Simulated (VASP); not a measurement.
# CaSi15C16 (a cell with a defect) in VASP: single point with PBE

Aim: the single point of CaSi15C16 (a cell with a defect) with PBE.

Program: VASP 6.6.1. These are calculated values, not measurements. Logs are shortened: lines on timing, memory, paths and dates and some standing lists are left out, and cuts for length are marked.

**1. The cell of the first run**

The cell holds a defect, 32 atoms: a = 6.188 Å, b = 6.188 Å, c = 10.129 Å, α = 90.00°, β = 90.00°, γ = 120.00°.

**2. Single point, PBE**

The input, INCAR:

```
PREC = Accurate
ENCUT = 520
EDIFF = 1E-6
ISMEAR = -1
SIGMA = 0.01
LREAL = Auto
LASPH = T
NELM = 120
ALGO = Normal
ISIF = 2
LWAVE = F
LCHARG = F
GGA = PE
NELECT = 136.0
NBANDS = 89
GGA_COMPAT = F
```

The input, KPOINTS:

```
Automatic mesh
0
Gamma
  1 1 1
```

The input, POSCAR:

```
CaSi15C16
1.0
    6.1879230256      0.0000000581      0.0000000000
   -3.0939615631      5.3588985078      0.0000000000
    0.0000000000      0.0000000000     10.1287833594
Si Ca C
15 1 16
Direct
    0.3366969353      0.1646540151      0.9372048486
   -0.0000168828     -0.0044185869      0.6877061130
    0.0007184107     -0.0000298464      0.1815187566
    0.3361056411      0.6647254850      0.9379718430
    0.1577744403      0.8332289604      0.4466849753
   -0.0011620308      0.5010391668      0.6888908325
    0.0004008019      0.5021614999      0.1819955357
    0.8362083658      0.1650806679      0.9379393880
    0.6673484872      0.3436090940      0.4466895277
    0.5015601568     -0.0016439405      0.6883432259
    0.5010409053      0.0009258624      0.1926130775
    0.8356409131      0.6650704649      0.9331097834
    0.6705843675      0.8282437402      0.4467112156
    0.5037229024      0.4996097162      0.6872451418
    0.5018976216      0.5005617242      0.1821566776
    0.1550836308      0.3386318448      0.4196897533
    0.3364469245      0.1637589959      0.7525442332
    0.1668764004      0.3354205403      0.2083297586
   -0.0132422246     -0.0259336806      0.5121271053
   -0.0007039687     -0.0078598010     -0.0035839778
    0.3358002481      0.6651445990      0.7527093375
    0.1649338532      0.8346635535      0.2526477438
   -0.0174156291      0.5183164913      0.5145400704
   -0.0014916868      0.5029276576     -0.0031059390
    0.8352678254      0.1641738279      0.7526822854
    0.6685978478      0.3373257669      0.2527549818
    0.5006174273      0.0004406993      0.5031665355
    0.5023230315     -0.0008865899      0.0042013409
    0.8341338919      0.6647873728      0.7555092752
    0.6675416138      0.8341420057      0.2507146053
    0.5232533870      0.5121368431      0.5113770093
    0.5091600227      0.5017881290     -0.0032825001
```

Potentials or basis: VASP PAW PBE potentials, release 64 (Si, Ca_sv, C).

Started as:

```
> cat potpaw_PBE.64/Si/POTCAR potpaw_PBE.64/Ca_sv/POTCAR potpaw_PBE.64/C/POTCAR > POTCAR
> mpirun -np 1 vasp_gam > vasp.out
```

OUTCAR:

```text
PREC = Accurate
   ENCUT = 520
   EDIFF = 1E-6
   ISMEAR = -1
   LREAL = Auto
   LASPH = T
   NELM = 120
   ISIF = 2
   GGA = PE
   NELECT = 136.0

 ion  position               nearest neighbor table
   1  0.337  0.165  0.937-  17 1.87  28 1.90  32 1.90  20 1.91   3 3.06  15 3.07  10 3.08   8 3.09
                             4 3.09  12 3.09  12 3.10   4 3.10   8 3.10  14 3.10   2 3.11  11 3.13
   2  1.000  0.996  0.688-  19 1.78  29 1.90  25 1.90  17 1.92   5 2.98  13 3.01  12 3.05   6 3.06
                            14 3.07  10 3.09  10 3.10   8 3.10   1 3.11  14 3.12   6 3.13
   3  0.001  1.000  0.182-  18 1.82  20 1.88  22 1.91  30 1.92  16 3.02   8 3.03   1 3.06   7 3.08
                            15 3.09  12 3.09  11 3.10  11 3.10  15 3.10   7 3.11
   4  0.336  0.665  0.938-  21 1.88  32 1.90  24 1.91  28 1.91  15 3.04   7 3.06  12 3.09   1 3.09
                             8 3.09   8 3.10   1 3.10  10 3.10  12 3.10  14 3.10   6 3.10  11 3.15
   5  0.158  0.833  0.447-  19 1.80  23 1.83  27 1.92  22 1.97   2 2.98  13 3.00   6 3.03   9 3.03
                            10 3.06  16 3.06  16 3.15
   6  0.999  0.501  0.689-  23 1.78  29 1.89  25 1.92  21 1.92   9 3.03   5 3.03  12 3.03   2 3.06
                            14 3.06  10 3.09  10 3.09   8 3.10   4 3.10  14 3.13   2 3.13
   7  0.000  0.502  0.182-  18 1.81  24 1.87  26 1.92  22 1.92  16 2.95   4 3.06   8 3.06  12 3.07
                             3 3.08  15 3.08  11 3.09  11 3.10  15 3.11   3 3.11
   8  0.836  0.165  0.938-  25 1.88  20 1.90  24 1.91  28 1.91   3 3.03   7 3.06   1 3.09   4 3.09
                            12 3.09   4 3.10  12 3.10   1 3.10   6 3.10  10 3.10   2 3.10  11 3.14
   9  0.667  0.344  0.447-  31 1.80  23 1.83  27 1.93  26 1.96  14 2.98  13 2.99   6 3.03   5 3.03
                            16 3.05  10 3.07
  10  0.502  0.998  0.688-  27 1.88  17 1.89  21 1.90  25 1.90  13 3.05   5 3.06   9 3.07   1 3.08
                             2 3.09  14 3.09   6 3.09   6 3.09  14 3.10   2 3.10   4 3.10   8 3.10
  11  0.501  0.001  0.193-  30 1.88  22 1.90  26 1.90  28 1.91  15 3.09   7 3.09   3 3.10   3 3.10
                             7 3.10  15 3.10   1 3.13   8 3.14   4 3.15
  12  0.836  0.665  0.933-  29 1.80  24 1.86  32 1.86  20 1.87   6 3.03   2 3.05  14 3.06   7 3.07
                             4 3.09   3 3.09   1 3.09  15 3.09   8 3.09   8 3.10   1 3.10   4 3.10
  13  0.671  0.828  0.447-  31 1.82  19 1.82  27 1.92  30 1.99   9 2.99   5 3.00  14 3.01   2 3.01
                            10 3.05  16 3.09  16 3.12
  14  0.504  0.500  0.687-  31 1.78  29 1.90  21 1.91  17 1.92   9 2.98  13 3.01   6 3.06  12 3.06
                             2 3.07  10 3.09  10 3.10   4 3.10   1 3.10   2 3.12   6 3.13
  15  0.502  0.501  0.182-  18 1.81  32 1.88  26 1.91  30 1.92   4 3.04  16 3.04   1 3.07   7 3.08
                             3 3.09  11 3.09  12 3.09   3 3.10  11 3.10   7 3.11
  16  0.155  0.339  0.420-  23 2.12  18 2.14  19 2.17  31 2.18   7 2.95   3 3.02  15 3.04   9 3.05
                             5 3.06  13 3.09  13 3.12   5 3.15
  17  0.336  0.164  0.753-   1 1.87  10 1.89  14 1.92   2 1.92
  18  0.167  0.335  0.208-   7 1.81  15 1.81   3 1.82  16 2.14
  19  0.987  0.974  0.512-   2 1.78   5 1.80  13 1.82  16 2.17
  20  0.999  0.992  0.996-  12 1.87   3 1.88   8 1.90   1 1.91
  21  0.336  0.665  0.753-   4 1.88  10 1.90  14 1.91   6 1.92
  22  0.165  0.835  0.253-  11 1.90   3 1.91   7 1.92   5 1.97
[... 8 lines left out ...]
  31  0.523  0.512  0.511-  14 1.78   9 1.80  13 1.82  16 2.18
  32  0.509  0.502  0.997-  12 1.86  15 1.88   4 1.90   1 1.90

  LATTYP: Found a hexagonal cell.
 ALAT       =     6.1879230256
 C/A-ratio  =     1.6368631797

  Lattice vectors:

 A1 = (   6.1879230256,   0.0000000581,   0.0000000000)
 A2 = (  -3.0939615631,   5.3588985078,   0.0000000000)
 A3 = (   0.0000000000,   0.0000000000,  10.1287833594)

Analysis of symmetry for initial positions (statically):
=====================================================================
 Subroutine PRICEL returns:
 Original cell was already a primitive cell.

 Routine SETGRP: Setting up the symmetry group for a
 hexagonal supercell.

 Subroutine GETGRP returns: Found  1 space group operations
 (whereof  1 operations were pure point group operations)
 out of a pool of 24 trial point group operations.

The static configuration has the point symmetry C_1 .

Analysis of symmetry for dynamics (positions and initial velocities):
=====================================================================
 Subroutine PRICEL returns:
 Original cell was already a primitive cell.

 Routine SETGRP: Setting up the symmetry group for a
 hexagonal supercell.

 Subroutine GETGRP returns: Found  1 space group operations
 (whereof  1 operations were pure point group operations)
 out of a pool of 24 trial point group operations.

The dynamic configuration has the point symmetry C_1 .

 Subroutine INISYM returns: Found  1 space group operations
[... 91 lines left out ...]
 Grid dimensions read from file:
 generate k-points for:    1    1    1

 Generating k-lattice:

  Cartesian coordinates                     Fractional coordinates (reciprocal lattice)
     0.161605112  0.093302757  0.000000000     1.000000000  0.000000000  0.000000000
    -0.000000002  0.186605511  0.000000000     0.000000000  1.000000000  0.000000000
     0.000000000  0.000000000  0.098728541     0.000000000  0.000000000  1.000000000

  Length of vectors
     0.186605511  0.186605511  0.098728541

  Shift w.r.t. Gamma in fractional coordinates (k-lattice)
     0.000000000  0.000000000  0.000000000

 Subroutine IBZKPT returns following result:
 ===========================================

 Found      1 irreducible k-points:

 Following reciprocal coordinates:
            Coordinates               Weight
  0.000000  0.000000  0.000000      1.000000
   k-points           NKPTS =      1   k-points in BZ     NKDIM =      1   number of bands    NBANDS=     89
   number of dos      NEDOS =    301   number of ions     NIONS =     32
   total plane-waves  NPLWV = 184320
   dimension x,y,z NGX =    48 NGY =   48 NGZ =   80
   dimension x,y,z NGXF=    96 NGYF=   96 NGZF=  160
   ions per type =              15   1  16
   NGX,Y,Z   is equivalent  to a cutoff of  12.90, 12.90, 13.13 a.u.
   NGXF,Y,Z  is equivalent  to a cutoff of  25.79, 25.79, 26.26 a.u.
 SYSTEM =  unknown system
   PREC   = accura    normal or accurate (medium, high low for compatibility)
   ISTART =      0    job   : 0-new  1-cont  2-samecut
   ICHARG =      2    charge: 1-file 2-atom 10-const
   ISPIN  =      1    spin polarized calculation?
   LNONCOLLINEAR =      F non collinear calculations
   LSORBIT =      F    spin-orbit coupling
   LASPH  =      T    aspherical Exc in radial PAW
   ENCUT  =  520.0 eV  38.22 Ry    6.18 a.u.  11.51 11.51 18.83*2*pi/ulx,y,z
   NELM   =    120;   NELMIN=  2; NELMDL= -5     # of ELM steps
   EDIFF  = 0.1E-05   stopping-criterion for ELM
   LREAL  =      T    real-space projection
   EDIFFG = 0.1E-04   stopping-criterion for IOM
   NSW    =      0    number of steps for IOM
   IBRION =     -1    ionic relax: 0-MD 1-quasi-New 2-CG
   NFREE  =      0    steps in history (QN), initial steepest desc. (CG)
   ISIF   =      2    stress and relaxation
   ISYM   =      2    0-nonsym 1-usesym 2-fastsym
   POTIM  = 0.5000    time-step for ionic-motion
   TEBEG  =    0.0;   TEEND  =   0.0 temperature during run
   PSTRESS=    0.0 pullay stress
   NELECT =     136.0000    total number of electrons
   NUPDOWN=      -1.0000    fix difference up-down
   EMIN   =  10.00;   EMAX   =-10.00  energy-range for DOS
   EFERMI =   0.00;   METHOD = LEGACY
   ISMEAR =    -1;   SIGMA  =   0.01  broadening in eV -4-tet -1-fermi 0-gaus
   EFERMI_NEDOS =   21; number of points for ismear=-14 and -15
   IALGO  =     38    algorithm
   IMIX   =      4    mixing-type and parameters
     AMIX     =   0.40;   BMIX     =  1.00
     AMIX_MAG =   1.60;   BMIX_MAG =  1.00
  volume/ion in A,a.u.               =      10.50        70.83
  Fermi-wavevector in a.u.,A,eV,Ry     =   1.211142  2.288727 19.957924  1.466866
  Thomas-Fermi vector in A             =   2.346667
   LORBIT       =      0    0 simple, 1 ext, 2 COOP (PROOUT), +10 PAW based schemes
   GGA     = PE    functional components
   LHFCALC =     F    Hartree Fock is set to
   AEXX    =    0.0000 exact exchange contribution
   IVDW    =     0    specifies the selected vdW correction
   LEPSILON=     F    determine dielectric tensor
   LRPA    =     F    only Hartree local field effects (RPA)
 non-spin polarized calculation
  energy-cutoff  :      520.00
  volume of cell :      335.88
 maximum number of plane-waves:      4519
 NGX is ok and might be reduce to    48
   NGX = 23   NGY = 23   NGZ = 37

 number of electron     136.0000001 magnetization

 Free energy of the ion-electron system (eV)
  ---------------------------------------------------
  ext. energy  EPLUGINS =         0.00000000
  ---------------------------------------------------
  free energy    TOTEN  =      -195.35148927 eV

  energy without entropy =     -195.35148926  energy(sigma->0) =     -195.35148926

 E-fermi :   9.4507     XC(G=0): -11.3207

 val. band max:        9.1984085572   @ k =   0.0000   0.0000   0.0000
 cond. band min:       9.8523819835   @ k =   0.0000   0.0000   0.0000
 fundamental gap:      0.6539734262
 Fermi energy:         9.4507377956

 k-point     1 :       0.0000    0.0000    0.0000
  band No.  band energies     occupation
      1     -28.7209      2.00000
      2     -10.3243      2.00000
      3     -10.2201      2.00000
      4     -10.1904      2.00000
      5      -7.4964      2.00000
      6      -6.2242      2.00000
[... 72 lines left out ...]
     79      12.4021      0.00000
     80      12.6849      0.00000
 [bands above 80 left out]

------------------------ aborting loop because EDIFF is reached ----------------------------------------

  FORCE on cell =-STRESS in cart. coord.  units (eV):
  Direction    XX          YY          ZZ          XY          YZ          ZX
  --------------------------------------------------------------------------------------
  -------------------------------------------------------------------------------------
  Total       53.4821041     51.4657179     38.1444164     -2.0745930      0.2732371     -1.2906491
  in kB      255.1181446    245.4996620    181.9549343     -9.8961388      1.3033844     -6.1566013
  external PRESSURE =     227.5242470 kB  Pullay stress =       0.0000000 kB

 VOLUME and BASIS-vectors are now :
 -----------------------------------------------------------------------------
  energy-cutoff  :      520.00
  volume of cell :      335.88
      direct lattice vectors                 reciprocal lattice vectors
     6.187923026  0.000000058  0.000000000     0.161605112  0.093302757  0.000000000
    -3.093961563  5.358898508  0.000000000    -0.000000002  0.186605511  0.000000000
     0.000000000  0.000000000 10.128783359     0.000000000  0.000000000  0.098728541

 POSITION                                       TOTAL-FORCE (eV/Angst)
 -----------------------------------------------------------------------------------
      1.57402      0.88236      9.49274        -0.256943      0.144383      0.548510
      3.10753      5.33522      6.96563        -0.015229     -0.441335      0.844404
     -3.08942      5.35874      1.83856        -0.117171      0.445691      0.434952
      0.02316      3.56220      9.50051        -0.108873     -0.080207      0.493099
     -1.60168      4.46519      4.52438         0.460823     -0.059261     -0.206575
      4.63054      2.68502      6.97763        -0.243667      0.141862      0.884716
[... 24 lines left out ...]
      1.65332      2.74449      5.17963         0.130825      0.332641     -0.842431
      1.59813      2.68903     10.09554        -0.037959     -0.099452     -0.377642
 -----------------------------------------------------------------------------------
    total drift:                               -0.033033     -0.005773     -0.024896

  FREE ENERGIE OF THE ION-ELECTRON SYSTEM (eV)
  ---------------------------------------------------
  free  energy   TOTEN  =      -195.3514892650 eV

  energy  without entropy=     -195.3514892650  energy(sigma->0) =     -195.35148926
```

It took 94 s on 1 thread of Intel Xeon 8481C, shared host; peak memory 0.41 GiB.

Results:

```yaml
Free_energy: -195.3515 eV
Largest_force: 3.199 eV/Å
```

Forces on the atoms (eV/Å):
```
Si  -0.257  0.144  0.549
Si  -0.015 -0.441  0.844
Si  -0.117  0.446  0.435
Si  -0.109 -0.080  0.493
Si   0.461 -0.059 -0.207
Si  -0.244  0.142  0.885
Si   0.231 -0.123  0.281
Si   0.034  0.145  0.483
Si   0.283 -0.390 -0.172
Si   0.174 -0.056  0.280
Si  -0.088  0.062  0.668
Si  -0.107  0.059  0.154
Si  -0.281  0.206 -0.189
Si   0.366  0.243  0.853
Si  -0.447 -0.064  0.391
Ca   0.556 -0.235  3.142
C   -0.105  0.040 -0.663
C    0.232 -0.153 -2.420
C   -0.285 -0.343 -0.788
C    0.064  0.077 -0.388
C   -0.167  0.135 -0.605
C    0.160 -0.111 -0.011
C   -0.719  0.379 -0.804
C    0.144 -0.091 -0.474
C   -0.229  0.086 -0.615
C    0.130 -0.122 -0.014
C    0.023 -0.005 -0.625
C    0.062 -0.052 -0.342
C   -0.086  0.072 -0.146
C    0.244 -0.142  0.225
C    0.131  0.333 -0.842
C   -0.038 -0.099 -0.378
```

Caveat: the k points lie up to 1.17 Å⁻¹ apart, too coarse for converged energies, forces and pressures; the cell carries a net charge on a neutralising background, which shifts energy and pressure; the cell is charged against a uniform background, so pressure and absolute levels hang on convention.
